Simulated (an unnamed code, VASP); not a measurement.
# Cross-check of Ti28Si19O94 (undercooled, nearly rigid 60TiO2-40SiO2 (mol %) at 1500 K) between VASP and the unnamed code

One calculation is typed for both programs; each brings its own data sets. How far apart do they land? Of the first pair: The structure shown is the start of the unnamed-code relaxation below; VASP solves that cell, so the two are compared at the walk's first step.

Method: plane waves, with VASP 6.6.1 beside it; revPBE, in the unnamed code.

## Step 1: The starting structure

The cell holds 141 atoms: 28 Ti, 19 Si and 94 O. Its edges and angles: a = 12.901 Å, b = 12.901 Å, c = 12.901 Å, α = 90.0°, β = 90.0°, γ = 90.0°. As first built, before any earlier steps moved the atoms or strained the cell (in the runner's words): 141 atoms (28 Ti, 19 Si, 94 O) placed at random at 2.96 g/cm^3, melted at 4000 K for 10 ps at fixed volume with the Morse and Coulomb pair potential with partial charges (Pedone, Malavasi, Menziani, Cormack and Segre, J. Phys. Chem. B 110, 11780 (2006)). Snapshot at the end of a hold of 10 ps at 1500 K and zero pressure. The cell carries charge +1.

## Step 2: unnamed code: relaxation, revPBE

The unnamed code runs on its default PAW (the set named soft_2) files.

The two programs are compared at the cell with which this relaxation starts, whose forces are those of its first step.

input.yaml reads:

```yaml
crystal:
  lattice:
    - [12.90086, 0.0, 0.0]
    - [0.0, 12.90086, 0.0]
    - [0.0, 0.0, 12.90086]
  atoms:
    - { symbol: Ti, position: [0.51071, 0.93008, 0.81153] }
    - { symbol: Ti, position: [0.81306, 0.68548, 0.69407] }
    - { symbol: Ti, position: [0.49572, 0.13026, 0.0918] }
    - { symbol: Ti, position: [0.32771, 0.86198, 0.31644] }
    - { symbol: Ti, position: [0.68296, 0.27602, 0.92453] }
    - { symbol: Ti, position: [0.91359, 0.80749, 0.28561] }
    - { symbol: Ti, position: [0.48533, 0.86979, 0.08197] }
    - { symbol: Ti, position: [0.10919, 0.93197, 0.00349] }
    - { symbol: Ti, position: [0.11366, 0.31292, 0.02877] }
    - { symbol: Ti, position: [0.80439, 0.2752, 0.58112] }
    - { symbol: Ti, position: [0.97909, 0.03672, 0.4133] }
    - { symbol: Ti, position: [0.91082, 0.4646, 0.24418] }
    - { symbol: Ti, position: [0.73525, 0.63101, 0.33951] }
    - { symbol: Ti, position: [0.59201, 0.83972, 0.32087] }
    - { symbol: Ti, position: [0.60747, 0.46616, 0.52928] }
    - { symbol: Ti, position: [0.12633, 0.49403, 0.61291] }
    - { symbol: Ti, position: [0.62208, 0.82862, 0.58317] }
    - { symbol: Ti, position: [0.25684, 0.72723, 0.10219] }
    - { symbol: Ti, position: [0.28203, 0.97922, 0.7976] }
    - { symbol: Ti, position: [0.57741, 0.43638, 0.09744] }
    - { symbol: Ti, position: [0.47594, 0.19464, 0.74424] }
    - { symbol: Ti, position: [0.23585, 0.30708, 0.37095] }
    - { symbol: Ti, position: [0.34828, 0.3639, 0.13331] }
    - { symbol: Ti, position: [0.94048, 0.87878, 0.79971] }
    - { symbol: Ti, position: [0.74666, 0.61819, 0.97593] }
    - { symbol: Ti, position: [0.06739, 0.27578, 0.77082] }
    - { symbol: Ti, position: [0.22418, 0.69306, 0.493] }
    - { symbol: Ti, position: [0.55219, 0.5793, 0.77748] }
    - { symbol: Si, position: [0.10186, 0.62795, 0.27393] }
    - { symbol: Si, position: [0.69291, 0.04207, 0.93148] }
[... 105 atom lines left out ...]
    - { symbol: O, position: [0.41725, 0.05292, 0.79121] }
    - { symbol: O, position: [0.12566, 0.18722, 0.67788] }
    - { symbol: O, position: [0.88953, 0.00402, 0.75356] }
    - { symbol: O, position: [0.60174, 0.51746, 0.65917] }
    - { symbol: O, position: [0.21023, 0.99194, 0.91566] }
    - { symbol: O, position: [0.4336, 0.00623, 0.08985] }
total_charge: 1
kpoints:
  mp_grid: { grid: [1, 1, 1] }
hamiltonian:
  xc: revpbe
scf:
  occupations: { method: fermi_dirac, width: 0.01 }
  lower_state_search: "off"
output:
  forces: true
magnetization:
  spin_polarized: true
  initial_magnetization: 1
relax:
  f_tol: 0.05
  max_steps: 90
```

Command:

```
$ dft run input.yaml --threads 8 --pin off --max-ram 15872MiB --backend cpu --events-out ev --progress --plain --runs-dir out
```

Numbers of over 12 decimals in the logs are rounded to 6 here.

What it wrote:

```text
Engine: dft, aarch64-unknown-linux-gnu
Pseudopotentials: kind: paw
Pseudopotential: Ti, paw, valence charge 12, recommended cutoff 420 eV (normal), Ti.paw
Pseudopotential: Si, paw, valence charge 4, recommended cutoff 420 eV (normal), Si.paw
Pseudopotential: O, paw, valence charge 6, recommended cutoff 420 eV (normal), O.paw
Functional definition: revPBE
  parameter kappa = 1.245
  parameter beta = 0.066725
  exchange = pbe_x(kappa = kappa, mu = beta*pi^2/3)
  correlation = pbe_c(beta = beta)
Crystal: 141 atoms, lattice volume = 2147.118 Å³
Basis set: ecut = 420 eV, 41923 PW (Γ), exchange–correlation on 180×180×180 points (8 copies of the dense FFT grid, shifted against one another)
Bands: 629, of which v1, the nominal top of the filled ones, is band 488 counted from 1 (487 counted from 0)
Symmetry: 1 space group operations
Space group: P1 (ITA 1), of the structure as read, at distance tolerance 1.3e-4 Å
Magnetic group: BNS 1.1 (UNI 1), of the structure as read, at distance tolerance 1.3e-4 Å
k-points: 1
Non-local potential: Ti, projectors of the file, l = 0: 3, l = 1: 2, l = 2: 3, l = 3: 1
Non-local potential: Si, projectors of the file, l = 0: 2, l = 1: 2, l = 2: 2
Non-local potential: O, projectors of the file, l = 0: 2, l = 1: 2, l = 2: 1
PAW form: soft (Blöchl's): semilocal exchange-correlation on the pseudo side does not see the compensation charge
PAW frozen core: Ti, regenerated for the run's functional, and the local potential with it (the file was generated under x = pbe(κ = 0.804, μ = 0.219515), c = pbe(β = 0.066725))
PAW frozen core: Si, regenerated for the run's functional, and the local potential with it (the file was generated under x = pbe(κ = 0.804, μ = 0.219515), c = pbe(β = 0.066725))
PAW frozen core: O, regenerated for the run's functional, and the local potential with it (the file was generated under x = pbe(κ = 0.804, μ = 0.219515), c = pbe(β = 0.066725))
PAW one-centre angular grid: Ti, 590 points (default); XC on 64 Gauss nodes
PAW one-centre angular grid: Si, 110 points (default); XC on 64 Gauss nodes
PAW one-centre angular grid: O, 110 points (default); XC on 64 Gauss nodes
Initial density: superposition of atomic densities (chi_scale 0.1, normalization cell, long waves kept (reshape's long-wave potential 0.79 eV rms))
Starting moments: Σ|m| = 1 μB on 141 of 141 sites
Initial wavefunctions: pseudopotential atomic-orbital guess
Functional: x = revpbe(κ = 1.245, μ = 0.219515), c = pbe(β = 0.066725)
SCF iter   1: F=—  HF=-135895.100784 eV  |F-HF|=—  |Δ(HF+E_count)|=         —  Δρ=4.24e-2 (↑4.20e-2 ↓4.24e-2)  dr2=3.27e2  dr2_m=1.63e-1  M=1.000 μB ∫|m|=1.059 μB  β_m=1.00  ethr=3.10e-3  ⟨swp⟩=6.0  Hψ=4694  notcnv=0  defer=240
preconditioner: auto → Resta (q_TF=auto, 2.392 Å⁻¹)  ε∞=6.1  [insulator: Δε(μ)=0.054 eV  Ē_g=9.715 eV  σ=0.010 eV  W_gap=0.87  n_scr=484 (ndim 8)  ℏωp=22.0 eV  f_vac=0.091  D(μ)=18.92/eV (n_scr^D=80)  ε∞_Penn≈6.1]
spin=Collinear: Resta preconditioning applied to the charge; magnetization (m = ρ↑ − ρ↓) channel mixes plain (no charge-response kernel on spin).
SCF iter   2: F=—  HF=-135855.004728 eV  |F-HF|=—  |Δ(HF+E_count)|=         —  Δρ=2.83e-2 (↑2.73e-2 ↓2.83e-2)  dr2=9.98e1  dr2_m=1.33e-1  M=0.085 μB ∫|m|=0.271 μB  β_m=0.30  ethr=3.10e-3  ⟨swp⟩=3.0  Hψ=2416  notcnv=0  defer=256
Mixer restart at iter 2: flushing history
preconditioner: auto → Kerker (q_TF=auto, 2.392 Å⁻¹)  [metal: Δε(μ)=0.003 eV  Ē_g=10.468 eV  σ=0.010 eV  W_gap=0.08  n_scr=484 (ndim 8)  ℏωp=22.0 eV  f_vac=0.096  D(μ)=53.39/eV (n_scr^D=340)]
spin=Collinear: Kerker preconditioning applied to the charge; magnetization (m = ρ↑ − ρ↓) channel mixes plain (no charge-response kernel on spin).
SCF iter   3: F=—  HF=-135843.304200 eV  |F-HF|=—  |Δ(HF+E_count)|=    1.17e1  Δρ=1.95e-2 (↑1.88e-2 ↓1.95e-2)  dr2=5.79e1  dr2_m=7.29e-2  M=0.137 μB ∫|m|=0.288 μB  β_m=0.30  ethr=3.10e-3  ⟨swp⟩=2.0  Hψ=2024  notcnv=0  defer=270
SCF iter   4: F=—  HF=-135835.066111 eV  |F-HF|=—  |Δ(HF+E_count)|=    8.24e0  Δρ=1.26e-2 (↑1.12e-2 ↓1.26e-2)  dr2=2.38e1  dr2_m=1.11e-1  M=0.961 μB ∫|m|=1.035 μB  β_m=0.30  ethr=3.10e-3  ⟨swp⟩=6.0  Hψ=3945  notcnv=0  defer=272
SCF iter   5: F=—  HF=-135833.088726 eV  |F-HF|=—  |Δ(HF+E_count)|=    1.98e0  Δρ=8.32e-3 (↑7.62e-3 ↓8.32e-3)  dr2=1.10e1  dr2_m=5.84e-2  M=0.235 μB ∫|m|=0.384 μB  β_m=0.30  ethr=2.44e-3  ⟨swp⟩=2.0  Hψ=1560  notcnv=0  defer=272
SCF iter   6: F=—  HF=-135832.510256 eV  |F-HF|=—  |Δ(HF+E_count)|=   5.78e-1  Δρ=6.16e-3 (↑5.09e-3 ↓6.16e-3)  dr2=6.54e0  dr2_m=4.47e-2  M=0.606 μB ∫|m|=0.701 μB  β_m=0.30  ethr=1.12e-3  ⟨swp⟩=2.0  Hψ=1456  notcnv=0  defer=274
[...]
- { symbol: Si, position: [0.320442, 0.087615, 0.430752] }
    - { symbol: Si, position: [0.218642, 0.579748, 0.894728] }
    - { symbol: Si, position: [0.160179, 0.082410, 0.604765] }
    - { symbol: Si, position: [0.018894, 0.118029, 0.170783] }
    - { symbol: Si, position: [0.726886, 0.00506392, 0.456971] }
    - { symbol: Si, position: [0.037034, 0.730516, 0.625811] }
    - { symbol: Si, position: [0.741904, 0.861610, 0.086634] }
    - { symbol: Si, position: [0.841283, 0.432168, 0.778240] }
    - { symbol: Si, position: [0.351378, 0.452513, 0.544078] }
    - { symbol: Si, position: [0.541496, 0.164876, 0.484156] }
    - { symbol: Si, position: [0.369646, 0.418885, 0.793207] }
    - { symbol: Si, position: [0.616134, 0.246970, 0.272964] }
    - { symbol: Si, position: [0.850271, 0.122674, 0.769397] }
    - { symbol: O, position: [0.561069, 0.811807, 0.456518] }
    - { symbol: O, position: [0.774349, 0.128426, 0.876663] }
    - { symbol: O, position: [0.833486, 0.862522, 0.174432] }
    - { symbol: O, position: [0.035036, 0.447497, 0.522367] }
    - { symbol: O, position: [0.344246, 0.852024, 0.791655] }
    - { symbol: O, position: [0.913345, 0.709589, 0.600293] }
    - { symbol: O, position: [0.655931, 0.621453, 0.865284] }
    - { symbol: O, position: [0.040732, 0.818511, 0.718286] }
    - { symbol: O, position: [0.556981, 0.150267, 0.213489] }
    - { symbol: O, position: [0.751745, 0.376940, 0.850363] }
    - { symbol: O, position: [0.689025, 0.347549, 0.539422] }
    - { symbol: O, position: [0.083897, 0.615702, 0.661575] }
    - { symbol: O, position: [0.302437, 0.733364, 0.621920] }
    - { symbol: O, position: [0.607345, 0.117114, 0.991244] }
    - { symbol: O, position: [0.203684, 0.630637, 0.192504] }
    - { symbol: O, position: [0.668668, 0.541653, 0.066168] }
    - { symbol: O, position: [0.281366, 0.175479, 0.347667] }
    - { symbol: O, position: [0.903074, 0.416537, 0.376318] }
    - { symbol: O, position: [0.858484, 0.369015, 0.670597] }
    - { symbol: O, position: [0.087639, 0.218312, 0.131586] }
    - { symbol: O, position: [0.285620, 0.974061, 0.390272] }
    - { symbol: O, position: [0.234842, 0.378121, 0.054211] }
    - { symbol: O, position: [0.884294, 0.571633, 0.967381] }
    - { symbol: O, position: [0.064166, 0.016060, 0.108913] }
[...]
- { symbol: O, position: [0.464558, 0.873662, 0.266459] }
    - { symbol: O, position: [0.885638, 0.343433, 0.173441] }
    - { symbol: O, position: [0.417747, 0.053948, 0.788389] }
    - { symbol: O, position: [0.129635, 0.177207, 0.683531] }
    - { symbol: O, position: [0.890001, 0.00360742, 0.754291] }
    - { symbol: O, position: [0.600475, 0.516892, 0.660379] }
    - { symbol: O, position: [0.206104, 1.001578, 0.908732] }
    - { symbol: O, position: [0.432257, 0.00725315, 0.089239] }
```

The job ended after 10 min (8 threads of Arm Neoverse V2, shared host; peak memory 6 GiB).

Reading the cycles: dr2 is the Hartree energy of the density residual (eV), the measure of convergence; HF is the Harris–Foulkes estimate of the energy, which meets the free energy F at convergence.

## Step 3: VASP: single point, revPBE, start cell, pair 1

The same cell, functional, mesh and smearing now go to VASP, with its own data sets.

Lines of VASP's logs that name or quote its potential files are left out.

INCAR reads:

```
SYSTEM = Ti28Si19O94
PREC = Accurate
ENCUT = 520
EDIFF = 1E-06
NELM = 200
ISMEAR = -1
SIGMA = 0.01
LREAL = Auto
ALGO = Normal
GGA = RE
NELECT = 975
NBANDS = 586
ISPIN = 2
MAGMOM = -0 0 0 -0.01 -0 -0 -0 -0 -0 -0 -0 -0 -0 -0 -0 -0 -0 -0.02 -0 -0 -0 -0 -0 0 -0 0 -0.01 -0 -0 0 -0 -0 -0 0 -0 -0 0 0 0 -0 0 0 0 0 -0 0 -0 0 0 0 0 0 0 0 0 0 0 0 -0 0 0 0.28 0 0 0 0 0 0 0 0 0 -0 0 -0 0 0 0 0 0 0 0 0 0 0 0 0 0.01 0.02 0 0 0 0 -0 0 0 0 0 0 0.09 0.03 0 0.01 0 0 0 0 0.24 0 0 0 0 0 0 0 0.04 0 0 0 0 0 0 0 0 0 0 0 0 0 0.07 0 0 0 0 0 0 0 0 0 0 0 0
LASPH = .TRUE.
LMAXMIX = 4
LORBIT = 11
LWAVE = .FALSE.
LCHARG = .FALSE.
ISIF = 2
GGA_COMPAT = .FALSE.
```

POSCAR reads:

```
Ti28Si19O94
1.0
   12.9008600000      0.0000000000      0.0000000000
    0.0000000000     12.9008600000      0.0000000000
    0.0000000000      0.0000000000     12.9008600000
Ti Si O
28 19 94
Direct
    0.5107101387      0.9300775297      0.8115272935
    0.8130620749      0.6854814330      0.6940700077
    0.4957188901      0.1302626337      0.0918000815
    0.3277068350      0.8619812943      0.3164362686
    0.6829622211      0.2760203583      0.9245275121
    0.9135902568      0.8074888031      0.2856088664
    0.4853319856      0.8697869754      0.0819712794
    0.1091865193      0.9319688765      0.0034881396
    0.1136590894      0.3129171234      0.0287732756
    0.8043882346      0.2751987077      0.5811162977
    0.9790897661      0.0367184823      0.4132980282
    0.9108229994      0.4645969338      0.2441775199
    0.7352533087      0.6310121961      0.3395122496
    0.5920070445      0.8397192125      0.3208700815
    0.6074711298      0.4661627209      0.5292825440
    0.1263326631      0.4940290802      0.6129126275
    0.6220825588      0.8286191773      0.5831704243
    0.2568433422      0.7272305877      0.1021869860
    0.2820277098      0.9792215403      0.7975979896
    0.5774111183      0.4363817606      0.0974431162
    0.4759372631      0.1946381869      0.7442372059
    0.2358524936      0.3070803032      0.3709520141
    0.3482791070      0.3638982207      0.1333089422
    0.9404799370      0.8787786241      0.7997063762
    0.7466634007      0.6181913454      0.9759271862
    0.0673908561      0.2757800643      0.7708168293
    0.2241788532      0.6930623230      0.4929981412
    0.5521879937      0.5793024651      0.7774830515
    0.1018614263      0.6279503847      0.2739274746
    0.6929072946      0.0420669630      0.9314805370
[... 105 atom lines left out ...]
    0.4172512530      0.0529189527      0.7912108185
    0.1256582894      0.1872200768      0.6778772888
    0.8895298453      0.0040229876      0.7535621656
    0.6017428295      0.5174616266      0.6591731094
    0.2102262950      0.9919416225      0.9156598862
    0.4335990004      0.0062321427      0.0898467234
```

KPOINTS reads:

```
Automatic mesh
0
Gamma
1 1 1
0 0 0
```

The projector-augmented-wave data sets are Ti_sv, Si and O (PBE family, release 64).

Command:

```
$ export OMP_NUM_THREADS=3
$ mpirun -np 1 vasp_gam
```

What it wrote:

```text
[banner, memory and clock lines left out]
running    1 mpi-ranks, on    1 nodes
[...]
Offloading initialized ...    1 GPUs detected
[...]
|                                                                             |
|               ----> ADVICE to this user running VASP <----                  |
|                                                                             |
|     You enforced a specific xc type in the INCAR file but a different       |
|     [... a line on the potential file left out ...]
|     I HOPE YOU KNOW WHAT YOU ARE DOING!                                     |
|                                                                             |

 LDA part: xc-table for (Slater+PW92), standard interpolation
 POSCAR, INCAR and KPOINTS ok, starting setup
[...]
entering main loop
       N       E                     dE             d eps       ncg     rms          rms(c)
DAV:   1     0.162302378400E+05    0.16230E+05   -0.54332E+05  2344   0.186E+03
DAV:   2     0.223986368467E+04   -0.13990E+05   -0.13183E+05  2432   0.556E+02
DAV:   3    -0.109751151232E+04   -0.33374E+04   -0.32202E+04  2704   0.251E+02
DAV:   4    -0.141221413485E+04   -0.31470E+03   -0.31339E+03  3176   0.856E+01
DAV:   5    -0.144369227423E+04   -0.31478E+02   -0.31452E+02  3728   0.207E+01BRMIX: very serious problems
 the old and the new charge density differ
 old charge density:   976.00000 new  975.00001
    0.142E+02
DAV:   6    -0.114873833744E+04    0.29495E+03   -0.18539E+03  3412   0.911E+01    0.570E+01
DAV:   7    -0.115431855466E+04   -0.55802E+01   -0.40962E+02  3440   0.373E+01    0.393E+01
DAV:   8    -0.115003044157E+04    0.42881E+01   -0.57017E+01  3400   0.173E+01    0.153E+01
DAV:   9    -0.115028279460E+04   -0.25235E+00   -0.19348E+01  3552   0.786E+00    0.905E+00
[...]
DAV:  25    -0.115020108882E+04   -0.33584E-05   -0.35912E-05  2720   0.867E-03    0.121E-02
DAV:  26    -0.115020109073E+04   -0.19112E-05   -0.11014E-05  2428   0.531E-03    0.201E-02
DAV:  27    -0.115020108975E+04    0.98085E-06   -0.71117E-06  2072   0.401E-03
   1 F= -.11502011E+04 E0= -.11501951E+04  d E =-.119880E-01  mag=    -0.9985
```

Hardware: 1 × NVIDIA H100 80GB HBM3 (shared with other runs) with 1 MPI rank × 3 threads of AMD EPYC 7R13 (Zen 3), shared host.

Parts of OUTCAR (step 3):

```text
 magnetization (x)
# of ion       s       p       d       tot
------------------------------------------
    1        0.000  -0.000   0.001   0.001
    2       -0.000  -0.000   0.000  -0.000
    3        0.000   0.000   0.001   0.001
    4        0.000  -0.001   0.007   0.006
    5        0.000   0.000   0.001   0.002
    6        0.000   0.000   0.002   0.002
[...]
139       -0.000  -0.007   0.000  -0.007
  140       -0.000  -0.001   0.000  -0.001
  141       -0.000  -0.002   0.000  -0.002
--------------------------------------------------
tot         -0.008  -0.884   0.072  -0.821
```

The magnetic state follows from one typed start and may not be the lowest.

## Step 4: Differences

Known differences besides the potentials themselves: VASP starts from the moments at which the unnamed code ended; the cutoff is 420 eV in the unnamed code and 520 eV in VASP (PREC = Accurate, projectors in real space); the unnamed code makes its cores anew for this functional, VASP keeps those of its PBE data sets. Total energies have different zeros and are not compared.

Forces on 10 of the 141 atoms, those with the largest forces and the largest differences (eV/Å; atoms numbered as in POSCAR):

```csv
atom,"unnamed code x, y, z","VASP x, y, z"
Ti4,"0.563, 0.431, 0.424","0.626, 0.461, 0.496"
Ti7,"0.540, 0.680, -0.149","0.576, 0.702, -0.107"
Ti18,"0.064, 0.724, -0.446","0.094, 0.714, -0.451"
Ti21,"0.049, 0.012, -0.047","-0.034, -0.056, -0.092"
Si29,"-0.881, -0.028, -0.500","-0.891, -0.037, -0.518"
Si36,"-0.307, -0.407, -0.553","-0.348, -0.429, -0.588"
Si40,"-0.602, -0.127, 0.589","-0.601, -0.134, 0.606"
O87,"-0.579, -0.436, 0.056","-0.604, -0.499, 0.061"
O109,"0.004, -0.001, 0.017","0.094, 0.019, 0.061"
O129,"-0.250, -0.290, -0.342","-0.322, -0.295, -0.434"
```

The forces differ by 28 meV/Å r.m.s., which is 15.8 % of the r.m.s. force of 0.177 eV/Å (both taken over all components). VASP's last cycles still show a density residual of 2e-03, so its state may not be settled. Moments aren't recorded for both runs of this pair, so they may hold unlike magnetic states. The cell carries a charge of +1 e against a uniform background, so its pressure also hangs on how the neutralising background is counted, and in a defect's cell a gap may be the spacing between its levels.

## Step 5: unnamed code: relaxation, revPBE

This run makes the geometry at which the two programs are then compared.

The structure compared here is the end of the unnamed-code relaxation.

This is the run of step 2 again, met here at its other cell.

(Continued in part 2 of 2.)

[Lines on the potential files, build, host, timing and source positions are cut from VASP's logs without a mark.]

[Logs are printed without paths, hosts, clocks, repeated set-up lines and the standing remarks that a program may print on its own settings, such as how far it seeks lower states.]

[Hosts, paths, dates, database ids (printed as entryN), source tags and the programs' standing remarks are cut or masked in the printed files.]

[VASP runs that did not converge can be left out without a line of their own.]
